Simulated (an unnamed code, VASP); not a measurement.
**BeTe: VASP beside the unnamed code**

Wanted: the spread between two codes on one cell, functional and k mesh. The cell is taken from a series of runs on this material, whose earlier steps may have relaxed, scaled, displaced or heated it; both programs get it as it stands.

Method: plane waves, with VASP 6.6.1 beside it; BLYP with D3(BJ), in the unnamed code.

### Step 1. The starting structure

Symmetry: F-43m, No. 216, cubic system. Conventional cell: a = 5.663 Å, b = 5.663 Å, c = 5.663 Å, α = 90.00°, β = 90.00°, γ = 90.00°. Be has 4 Te at 2.45 Å nearest. Te has 4 Be at 2.45 Å nearest. Farther neighbours and most contacts between anions are not listed.

### Step 2. VASP: relaxation of cell and atoms, BLYP with D3(BJ)

The relaxed volume is the usual yardstick between codes: in a stiff, nearly cubic crystal its relative difference is about their pressure difference at one cell divided by the bulk modulus.

Lines of VASP's logs that name or quote its potential files are left out.

Input file INCAR:

```
SYSTEM = BeTe
PREC = Accurate
ENCUT = 600
EDIFF = 1E-6
ISMEAR = 0
SIGMA = 0.02
LREAL = .FALSE.
LASPH = .TRUE.
NELM = 100
ALGO = Normal
ISIF = 3
LWAVE = .FALSE.
LCHARG = .FALSE.
GGA = B5
ALDAX = 1.0
AGGAX = 1.0
AGGAC = 1.0
ALDAC = 0.0
IVDW = 12
VDW_S6 = 1.0
VDW_S8 = 2.6996
VDW_A1 = 0.4298
VDW_A2 = 4.2359
IBRION = 2
NSW = 80
EDIFFG = -0.005
```

Input file POSCAR:

```
BeTe
1.0
    0.0000000000      2.8314587876      2.8314587876
    2.8314587876      0.0000000000      2.8314587876
    2.8314587876      2.8314587876      0.0000000000
Be Te
1 1
Direct
    0.0000000000      0.0000000000      0.0000000000
    0.7500000000      0.7500000000      0.7500000000
```

Input file KPOINTS:

```
Automatic mesh
0
G
  8 8 8
  0 0 0
```

The projector-augmented-wave data sets are Be and Te (PBE family, release 64).

Started as:

```
> mpirun -np 1 vasp_std > vasp.out
```

Numbers of over 12 decimals in the logs are rounded to 6 here.

The log of the run:

```text
[banner, memory and clock lines left out]
POSCAR found type information on POSCAR BeTe
 POSCAR found :  2 types and       2 ions
|                                                                             |
|                                                                             |
|     You enforced a specific xc type in the INCAR file but a different       |
|     [... a line on the potential file left out ...]
|     I HOPE YOU KNOW WHAT YOU ARE DOING!                                     |
|                                                                             |

 LDA part: xc-table for (Slater(with rela. corr.)+VWN5), standard interpolation
 POSCAR, INCAR and KPOINTS ok, starting setup
 FFT: planning ... GRIDC
 FFT: planning ... GRID_SOFT
 FFT: planning ... GRID
 WAVECAR not read
 entering main loop
N       E                     dE             d eps       ncg     rms          rms(c)
DAV:   1     0.236090636537E+02    0.23609E+02   -0.36043E+03   464   0.897E+02
DAV:   2    -0.592115993165E+01   -0.29530E+02   -0.28289E+02   648   0.104E+02
DAV:   3    -0.673470672237E+01   -0.81355E+00   -0.81355E+00   592   0.229E+01
DAV:   4    -0.674160780348E+01   -0.69011E-02   -0.69011E-02   704   0.206E+00
DAV:   5    -0.674161879728E+01   -0.10994E-04   -0.10994E-04   608   0.856E-02    0.405E+00
DAV:   6    -0.663557267784E+01    0.10605E+00   -0.14909E-01   568   0.207E+00    0.245E+00
DAV:   7    -0.660128494718E+01    0.34288E-01   -0.15635E-01   640   0.228E+00    0.416E-01
DAV:   8    -0.660225776887E+01   -0.97282E-03   -0.53295E-03   504   0.576E-01    0.801E-02
DAV:   9    -0.660248907168E+01   -0.23130E-03   -0.36320E-04   632   0.171E-01    0.246E-02
DAV:  10    -0.660250245210E+01   -0.13380E-04   -0.47778E-05   552   0.428E-02    0.195E-02
DAV:  11    -0.660250304641E+01   -0.59431E-06   -0.27290E-06   608   0.129E-02
   1 F= -.80981652E+01 E0= -.80981652E+01  d E =-.809817E+01
       N       E                     dE             d eps       ncg     rms          rms(c)
DAV:   1    -0.659800869521E+01    0.44938E-02   -0.15614E+00   496   0.673E+00    0.155E+00
DAV:   2    -0.653778154204E+01    0.60227E-01   -0.13179E-01   472   0.204E+00    0.750E-01
DAV:   3    -0.652347829289E+01    0.14303E-01   -0.61299E-02   544   0.125E+00    0.415E-01
DAV:   4    -0.652293338343E+01    0.54491E-03   -0.14026E-03   560   0.287E-01    0.321E-01
DAV:   5    -0.652245903653E+01    0.47435E-03   -0.98610E-04   584   0.191E-01    0.557E-02
DAV:   6    -0.652245638369E+01    0.26528E-05   -0.47905E-05   496   0.460E-02    0.233E-02
DAV:   7    -0.652245539849E+01    0.98520E-06   -0.29640E-06   576   0.125E-02
   2 F= -.81192470E+01 E0= -.81192470E+01  d E =-.210818E-01
       N       E                     dE             d eps       ncg     rms          rms(c)
DAV:   1    -0.653989463074E+01   -0.17438E-01   -0.32735E-02   504   0.961E-01    0.212E-01
DAV:   2    -0.653863395854E+01    0.12607E-02   -0.28000E-03   472   0.303E-01    0.101E-01
DAV:   3    -0.653832824452E+01    0.30571E-03   -0.13071E-03   544   0.182E-01    0.522E-02
DAV:   4    -0.653831406738E+01    0.14177E-04   -0.30883E-05   544   0.424E-02    0.402E-02
DAV:   5    -0.653830254753E+01    0.11520E-04   -0.17886E-05   592   0.259E-02    0.886E-03
DAV:   6    -0.653830273161E+01   -0.18407E-06   -0.83444E-07   304   0.607E-03
   3 F= -.81199482E+01 E0= -.81199482E+01  d E =-.217830E-01
[... lines that VASP prints between these steps are left out, but for these:]
 reached required accuracy - stopping structural energy minimisation
```

OUTCAR, selected parts (step 2):

```text
 ion  position               nearest neighbor table
   1  0.000  0.000  0.000-   2 2.45   2 2.45   2 2.45   2 2.45
   2  0.750  0.750  0.750-   1 2.45   1 2.45   1 2.45   1 2.45

----------------------------------------------------------------------------------------

  volume of cell :      45.4005

  direct lattice vectors                    reciprocal lattice vectors
     0.000000000  2.831458788  2.831458788    -0.176587419  0.176587419  0.176587419
     2.831458788  0.000000000  2.831458788     0.176587419 -0.176587419  0.176587419
     2.831458788  2.831458788  0.000000000     0.176587419  0.176587419 -0.176587419

 Following reciprocal coordinates:
            Coordinates               Weight
  0.000000  0.000000  0.000000      1.000000
  0.125000  0.000000  0.000000      8.000000
  0.250000  0.000000  0.000000      8.000000
  0.375000  0.000000  0.000000      8.000000
  0.500000  0.000000  0.000000      4.000000
  0.125000  0.125000  0.000000      6.000000
  0.250000  0.125000  0.000000     24.000000
  0.375000  0.125000  0.000000     24.000000
  0.500000  0.125000  0.000000     24.000000
 -0.375000  0.125000  0.000000     24.000000
 -0.250000  0.125000  0.000000     24.000000
 -0.125000  0.125000  0.000000     12.000000
  0.250000  0.250000  0.000000      6.000000
  0.375000  0.250000  0.000000     24.000000
  0.500000  0.250000  0.000000     24.000000
[...]
3       5.2002      2.00000
      4       5.2002      2.00000
      5       9.4489      0.00000
      6      10.4979      0.00000
      7      10.4979      0.00000
      8      13.2281      0.00000

 k-point     4 :       0.3750    0.0000    0.0000
  band No.  band energies     occupation
      1      -5.4593      2.00000
      2       0.9122      2.00000
      3       4.8510      2.00000
      4       4.8510      2.00000
      5       9.2884      0.00000
      6      10.6480      0.00000
      7      10.6480      0.00000
      8      14.0125      0.00000

 k-point     5 :       0.5000    0.0000    0.0000
  band No.  band energies     occupation
      1      -5.1749      2.00000
      2       0.2534      2.00000
      3       4.7257      2.00000
      4       4.7257      2.00000
      5       9.2307      0.00000
      6      10.6220      0.00000
      7      10.6220      0.00000
      8      13.9864      0.00000

 k-point     6 :       0.1250    0.1250    0.0000
  band No.  band energies     occupation
      1      -6.3717      2.00000
      2       4.8211      2.00000
      3       5.2190      2.00000
      4       5.2190      2.00000
      5       9.2303      0.00000
      6      10.5745      0.00000
      7      10.5745      0.00000
      8      11.1068      0.00000

 [... further k-points ...]

------------------------ aborting loop because EDIFF is reached ----------------------------------------

 Edisp (eV)   -1.58165

 E8    (eV) :    -1.1499

  FORCE on cell =-STRESS in cart. coord.  units (eV):
  Direction    XX          YY          ZZ          XY          YZ          ZX
  --------------------------------------------------------------------------------------
  augment   -26.35595   -26.35595   -26.35595    -0.00000    -0.00000    -0.00000
  -------------------------------------------------------------------------------------
  Total       0.00553     0.00553     0.00553    -0.00000    -0.00000     0.00000
  in kB       0.20558     0.20558     0.20558    -0.00000    -0.00000     0.00000
  external pressure =        0.21 kB  Pullay stress =        0.00 kB

 VOLUME and BASIS-vectors are now :
 -----------------------------------------------------------------------------
  energy-cutoff  :      600.00
  volume of cell :       43.12
      direct lattice vectors                 reciprocal lattice vectors
    -0.000000000  2.783145723  2.783145723    -0.179652828  0.179652828  0.179652828
     2.783145723  0.000000000  2.783145723     0.179652828 -0.179652828  0.179652828
     2.783145723  2.783145723  0.000000000     0.179652828  0.179652828 -0.179652828

 POSITION                                       TOTAL-FORCE (eV/Angst)
 -----------------------------------------------------------------------------------
      0.00000      0.00000      0.00000        -0.000000      0.000000      0.000000
      4.17472      4.17472      4.17472         0.000000     -0.000000     -0.000000
 -----------------------------------------------------------------------------------
    total drift:                               -0.000000     -0.000000     -0.000000

  FREE ENERGIE OF THE ION-ELECTRON SYSTEM (eV)
  ---------------------------------------------------
  free  energy   TOTEN  =        -8.1199482368 eV

  energy  without entropy=       -8.1199482368  energy(sigma->0) =       -8.11994824

 reached required accuracy - stopping structural energy minimisation

[... 18 further parts left out ...]
```

### Step 3. The unnamed code: relaxation of cell and atoms, BLYP with D3(BJ)

The unnamed code runs on its default PAW (the set named soft_2) files.

The same cell, functional (in two slightly different forms), mesh and smearing now go to the unnamed code, which takes its cutoff from its data sets.

Input file input.yaml:

```yaml
crystal:
  lattice:
    - [0.0, 2.8314587876, 2.8314587876]
    - [2.8314587876, 0.0, 2.8314587876]
    - [2.8314587876, 2.8314587876, 0.0]
  atoms:
    - { symbol: Be, position: [0.0, 0.0, 0.0] }
    - { symbol: Te, position: [0.75, 0.75, 0.75] }
kpoints:
  mp_grid: { grid: [8, 8, 8] }
hamiltonian:
  xc: blyp
  dispersion: d3bj
scf:
  occupations: { method: gaussian, width: 0.02 }
output:
  forces: true
  stress: true
  eigenvalues: true
  write_density: true
  write_potential: true
  elf: true
  volumetric_format: npy
relax:
  adjacent_minimum: "off"
  f_tol: 0.005
  max_steps: 60
  cell: { stress_tol: 0.03 }
```

Started as:

```
> dft run input.yaml --threads 4 --pin off --max-ram 8192MiB --backend cpu --events-out ev --progress --plain --runs-dir out
```

The log of the run:

```text
Engine: dft, aarch64-unknown-linux-gnu
Pseudopotentials: kind: paw
Pseudopotential: Be, paw, valence charge 2, recommended cutoff 420 eV (normal), Be.paw
Pseudopotential: Te, paw, valence charge 16, recommended cutoff 420 eV (normal), Te.paw
Functional definition: BLYP
  parameter beta = 0.0042
  parameter a = 0.04918
  parameter b = 0.132
  parameter c = 0.2533
  parameter d = 0.349
  exchange = b88_x(beta = beta)
  correlation = lyp_c(a = a, b = b, c = c, d = d)
Crystal: 2 atoms, lattice volume = 45.401 Å³
Basis set: ecut = 420 eV, 893 PW (Γ), exchange–correlation on 54×54×54 points (8 copies of the dense FFT grid, shifted against one another)
Bands: 13, of which v1, the nominal top of the filled ones, is band 9 counted from 1 (8 counted from 0)
Symmetry: 24 space group operations
Space group: F-43m (ITA 216), of the structure as read, at distance tolerance 3.6e-5 Å
k-points: 29 of 512 (time reversal used)
Non-local potential: Be, projectors of the file, l = 0: 2, l = 1: 2, l = 2: 1
Non-local potential: Te, projectors of the file, l = 0: 2, l = 1: 2, l = 2: 2, l = 3: 2
PAW form: soft (Blöchl's): semilocal exchange-correlation on the pseudo side does not see the compensation charge
PAW frozen core: Be, regenerated for the run's functional, and the local potential with it (the file was generated under x = pbe(κ = 0.804, μ = 0.219515), c = pbe(β = 0.066725))
PAW frozen core: Te, regenerated for the run's functional, and the local potential with it (the file was generated under x = pbe(κ = 0.804, μ = 0.219515), c = pbe(β = 0.066725))
PAW one-centre angular grid: Be, 110 points (default); XC on 64 Gauss nodes
PAW one-centre angular grid: Te, 590 points (default); XC on 64 Gauss nodes
Initial density: superposition of atomic densities (neutral atoms: chi_scale 0, normalization atom), corrected by the library's trained network
Initial wavefunctions: pseudopotential atomic-orbital guess
Functional: x = b88, c = lyp
SCF iter   1: F=—  HF=-7092.500142 eV  |F-HF|=—  |Δ(HF+E_count)|=         —  Δρ=5.17e-3  dr2=1.76e-2  ethr=1.77e-3  ⟨swp⟩=7.0  Hψ=2513  notcnv=0
preconditioner: auto → none  [insulator: Δε(μ)=2.360 eV  Ē_g=10.327 eV  σ=0.020 eV  W_gap=1.00  n_scr=14 (ndim 8)  ℏωp=15.6 eV  f_vac=0.010  D(μ)=0.00/eV (n_scr^D=0)  ε∞_Penn≈3.3]
SCF iter   2: F=—  HF=-7092.494760 eV  |F-HF|=—  |Δ(HF+E_count)|=   5.38e-3  Δρ=1.96e-3  dr2=1.78e-3  ethr=9.79e-5  ⟨swp⟩=2.8  Hψ=829  notcnv=0
SCF iter   3: F=—  HF=-7092.494036 eV  |F-HF|=—  |Δ(HF+E_count)|=   7.24e-4  Δρ=6.15e-4  dr2=2.08e-4  ethr=9.91e-6  ⟨swp⟩=3.0  Hψ=754  notcnv=0
SCF iter   4: F=—  HF=-7092.493987 eV  |F-HF|=—  |Δ(HF+E_count)|=   4.88e-5  Δρ=9.67e-5  dr2=6.04e-6  ethr=1.16e-6  ⟨swp⟩=2.0  Hψ=477  notcnv=0
SCF iter   5: F=—  HF=-7092.493989 eV  |F-HF|=—  |Δ(HF+E_count)|=   1.99e-6  Δρ=2.28e-5  dr2=3.57e-7  ethr=3.35e-8  ⟨swp⟩=3.0  Hψ=644  notcnv=0
SCF iter   6: F=-7092.493989 eV  HF=-7092.493989 eV  |F-HF|=3.75e-8  |Δ(HF+E_count)|=   1.27e-7  Δρ=7.00e-6  dr2=4.07e-8  ethr=5.56e-10  ⟨swp⟩=9.9  Hψ=2709  notcnv=0
SCF 1 converged in 6 iterations: F = -7092.493989 eV  dr2 = 4.07e-8
  greatest PAW one-centre occupation: 0.999 electrons in one spin orbital (limit 2), on the Te atom at site 1 (counted from 0), in its partial waves of l = 2
relax step   1: F+E_penalty+E_count = -7092.49398929 eV  Δ(F+E_penalty+E_count) = +0.000e0 eV  max|allowed force component| = 1.394e-16 eV/Å  Δτ_max = 0.0000 Å  P = -3.181 GPa  Ω = 45.401 Å³  (6 SCF iters, dr2 threshold 1.00e-7 eV, accepted)
[...]
relax step   2: F+E_penalty+E_count = -7092.51568133 eV  Δ(F+E_penalty+E_count) = -2.169e-2 eV  max|allowed force component| = 9.252e-18 eV/Å  Δτ_max = 0.0000 Å  P = +1.550 GPa  Ω = 41.934 Å³  energy of the carried Pulay correction = +6.209e-4 eV  (5 SCF iters, dr2 threshold 2.00e-7 eV, accepted)
[...]
relax step   3: F+E_penalty+E_count = -7092.52014150 eV  Δ(F+E_penalty+E_count) = -4.460e-3 eV  max|allowed force component| = 3.383e-17 eV/Å  Δτ_max = 0.0000 Å  P = -0.127 GPa  Ω = 43.010 Å³  energy of the carried Pulay correction = +4.230e-4 eV  (5 SCF iters, dr2 threshold 2.00e-7 eV, accepted)
[...]
relax step   4: F+E_penalty+E_count = -7092.52019116 eV  Δ(F+E_penalty+E_count) = -4.967e-5 eV  max|allowed force component| = 2.949e-17 eV/Å  Δτ_max = 0.0000 Å  P = -0.004 GPa  Ω = 42.927 Å³  energy of the carried Pulay correction = +4.382e-4 eV  (4 SCF iters, dr2 threshold 4.06e-8 eV, accepted)
[...]
relax step   5: F+E_penalty+E_count = -7092.51978420 eV  Δ(F+E_penalty+E_count) = +4.070e-4 eV  max|allowed force component| = 5.493e-17 eV/Å  Δτ_max = 0.0000 Å  P = -0.009 GPa  Ω = 42.927 Å³  stress off target by 8.62e-3 GPa  SCF on the basis re-selected at this cell (its energy is not comparable with the rows above)  (5 SCF iters)
basis re-selected at this cell: Δ(F+E_penalty+E_count) = +4.070e-4 eV, ΔP = -0.004 GPa vs the last step (what re-selecting the basis moved, of the pressure what is left beyond the Pulay correction that the steps carried, after the strain that the cell walked since its last selection, with what the two solves' SCF thresholds leave and, on support functions, any second-order correction that the steps lacked; it is no m [...]
SCF converged after 5 iterations
Free energy (F): -7092.519784 eV
Harris-Foulkes:  -7092.519784 eV  (|F-HF|=1.18e-11)
Internal energy: -7092.519784 eV  (E = F + TS)
E sigma→0 (E₀):  -7092.519784 eV
Fermi energy:    9.405976 eV
--- Per-component energies (eV) ---
  E_band       = -251.622034
  E_kinetic    = 202.557570
  E_local      = -1337.985138  (includes V_loc(G=0)·N_el)
  E_nonlocal   = -306.598845
  E_hartree    = 846.341051
  E_xc         = -141.700400
  E_vxc        = -121.613197  (∫ρ·V_xc dr)
  E_paw        = -4742.873501  (= ΣΔE_a)
  E_vpaw       = -380.664316  (= ΣTr[D̂ρ^β])
  E_aug_tail   = -0.000197  (compensation charges beyond the density's cutoff)
  E_ewald      = -1610.643334
  E_disp       = -1.589319  (pairwise vdW)
  E_core_change = -0.027672  (= ΣΔE_core)
  E_smearing   = -0.000000  (= −TS)
  E_closure    = 0.000000  (closes the sum)
  Σ components = -7092.519784   (vs F -7092.519784, Δ=0.00e0)
--- Forces (eV/Å), atoms counted from 1 ---
  atom   1  Be    -0.00000000     0.00000000     0.00000000
  atom   2  Te     0.00000000     0.00000000     0.00000000
  max |Σ_I F_I| component: 1.31e-16 eV/Å
--- Stress (GPa, compression-positive) ---
       -0.008617      -0.000000      -0.000000
       -0.000000      -0.008617       0.000000
       -0.000000       0.000000      -0.008617
  P = ⅓ Tr σ = -0.0086 GPa (-0.086 kbar)
--- Band table (eV; the first three rows and the last of 29) ---
  k-point 0: bands = [... 5 lower, -4.2037, 8.3241, 8.3241, 8.3241, 12.0385, 12.0385, 12.0385, 12.5888]
  k-point 1: bands = [... 5 lower, -4.0511, 7.0071, 8.0808, 8.0808, 12.0772, 12.3939, 12.3939, 13.7735]
  k-point 2: bands = [... 5 lower, -3.6293, 4.9613, 7.6270, 7.6270, 11.8875, 12.9490, 12.9490, 15.6726]
  k-point 28: bands = [... 5 lower, -2.2606, 3.6702, 4.5357, 5.0436, 13.8866, 14.0475, 14.1072, 14.7786]
--- Relaxed structure (4 steps of the walk, 4 accepted, 1 SCFs on fresh bases) ---
  F+E_penalty+E_count = -7092.51978420 eV   max|allowed force component| = 5.493e-17 eV/Å   (the final SCF, on the basis selected at the relaxed cell)
  cell:  # Å, volume = 42.9267 Å³
    - [0, 2.779068, 2.779068]
    - [2.779068, 0, 2.779068]
    - [2.779068, 2.779068, 0]
  atoms:
    - { symbol: Be, position: [0, 0, 0] }
    - { symbol: Te, position: [0.750000, 0.750000, 0.750000] }
```

The job ended after 5.8 s (4 threads of Arm Neoverse N1, shared host; peak memory 0.34 GiB).

### Step 4. Side by side

Known differences besides the potentials themselves: the data sets hold 18 valence electrons in the unnamed code (on its default PAW (the set named soft_2) files) and 8 in VASP; the cutoff is 420 eV in the unnamed code and 600 eV in VASP; the unnamed code makes its cores anew for this functional, VASP keeps those of its PBE data sets; VASP's log shows a relativistic correction to its local exchange, the unnamed code's none; the unnamed code adds a Pulay correction to the stress that steers its cell, VASP none. Total energies have different zeros and are not compared.

Both answers:

| quantity | unnamed code | VASP | difference |
| --- | --- | --- | --- |
| volume (Å³) | 42.93 | 43.12 | -0.44 % |
| edge a after relaxation, in the typed setting (Å) | 3.930 | 3.936 | -0.15 % |

### Step 5. Outcome

```json
{
 "difference in volume (relaxation of cell and atoms, BLYP with D3(BJ))": "-0.44 %"
}
```

The difference in volume is -0.44 % (relaxation of cell and atoms, BLYP with D3(BJ)), within the 1.2 % picked in this series as the mark of a large difference, as far as the stopping tolerances let one tell. The data sets hold unlike numbers of valence electrons (18 in the unnamed code and 8 in VASP), so part of the differences may come from the potentials. Such differences can come from data sets, numerical settings and the points named under the comparisons, not from the functional's error against experiment.

[Lines on the potential files, build, host, timing and source positions are cut from VASP's logs without a mark.]

[Logs are printed without paths, hosts, clocks, repeated set-up lines and the standing remarks that a program may print on its own settings, such as how far it seeks lower states.]

[Hosts, paths, dates, database ids (printed as entryN), source tags and the programs' standing remarks are cut or masked in the printed files.]

[VASP runs that did not converge can be left out without a line of their own.]
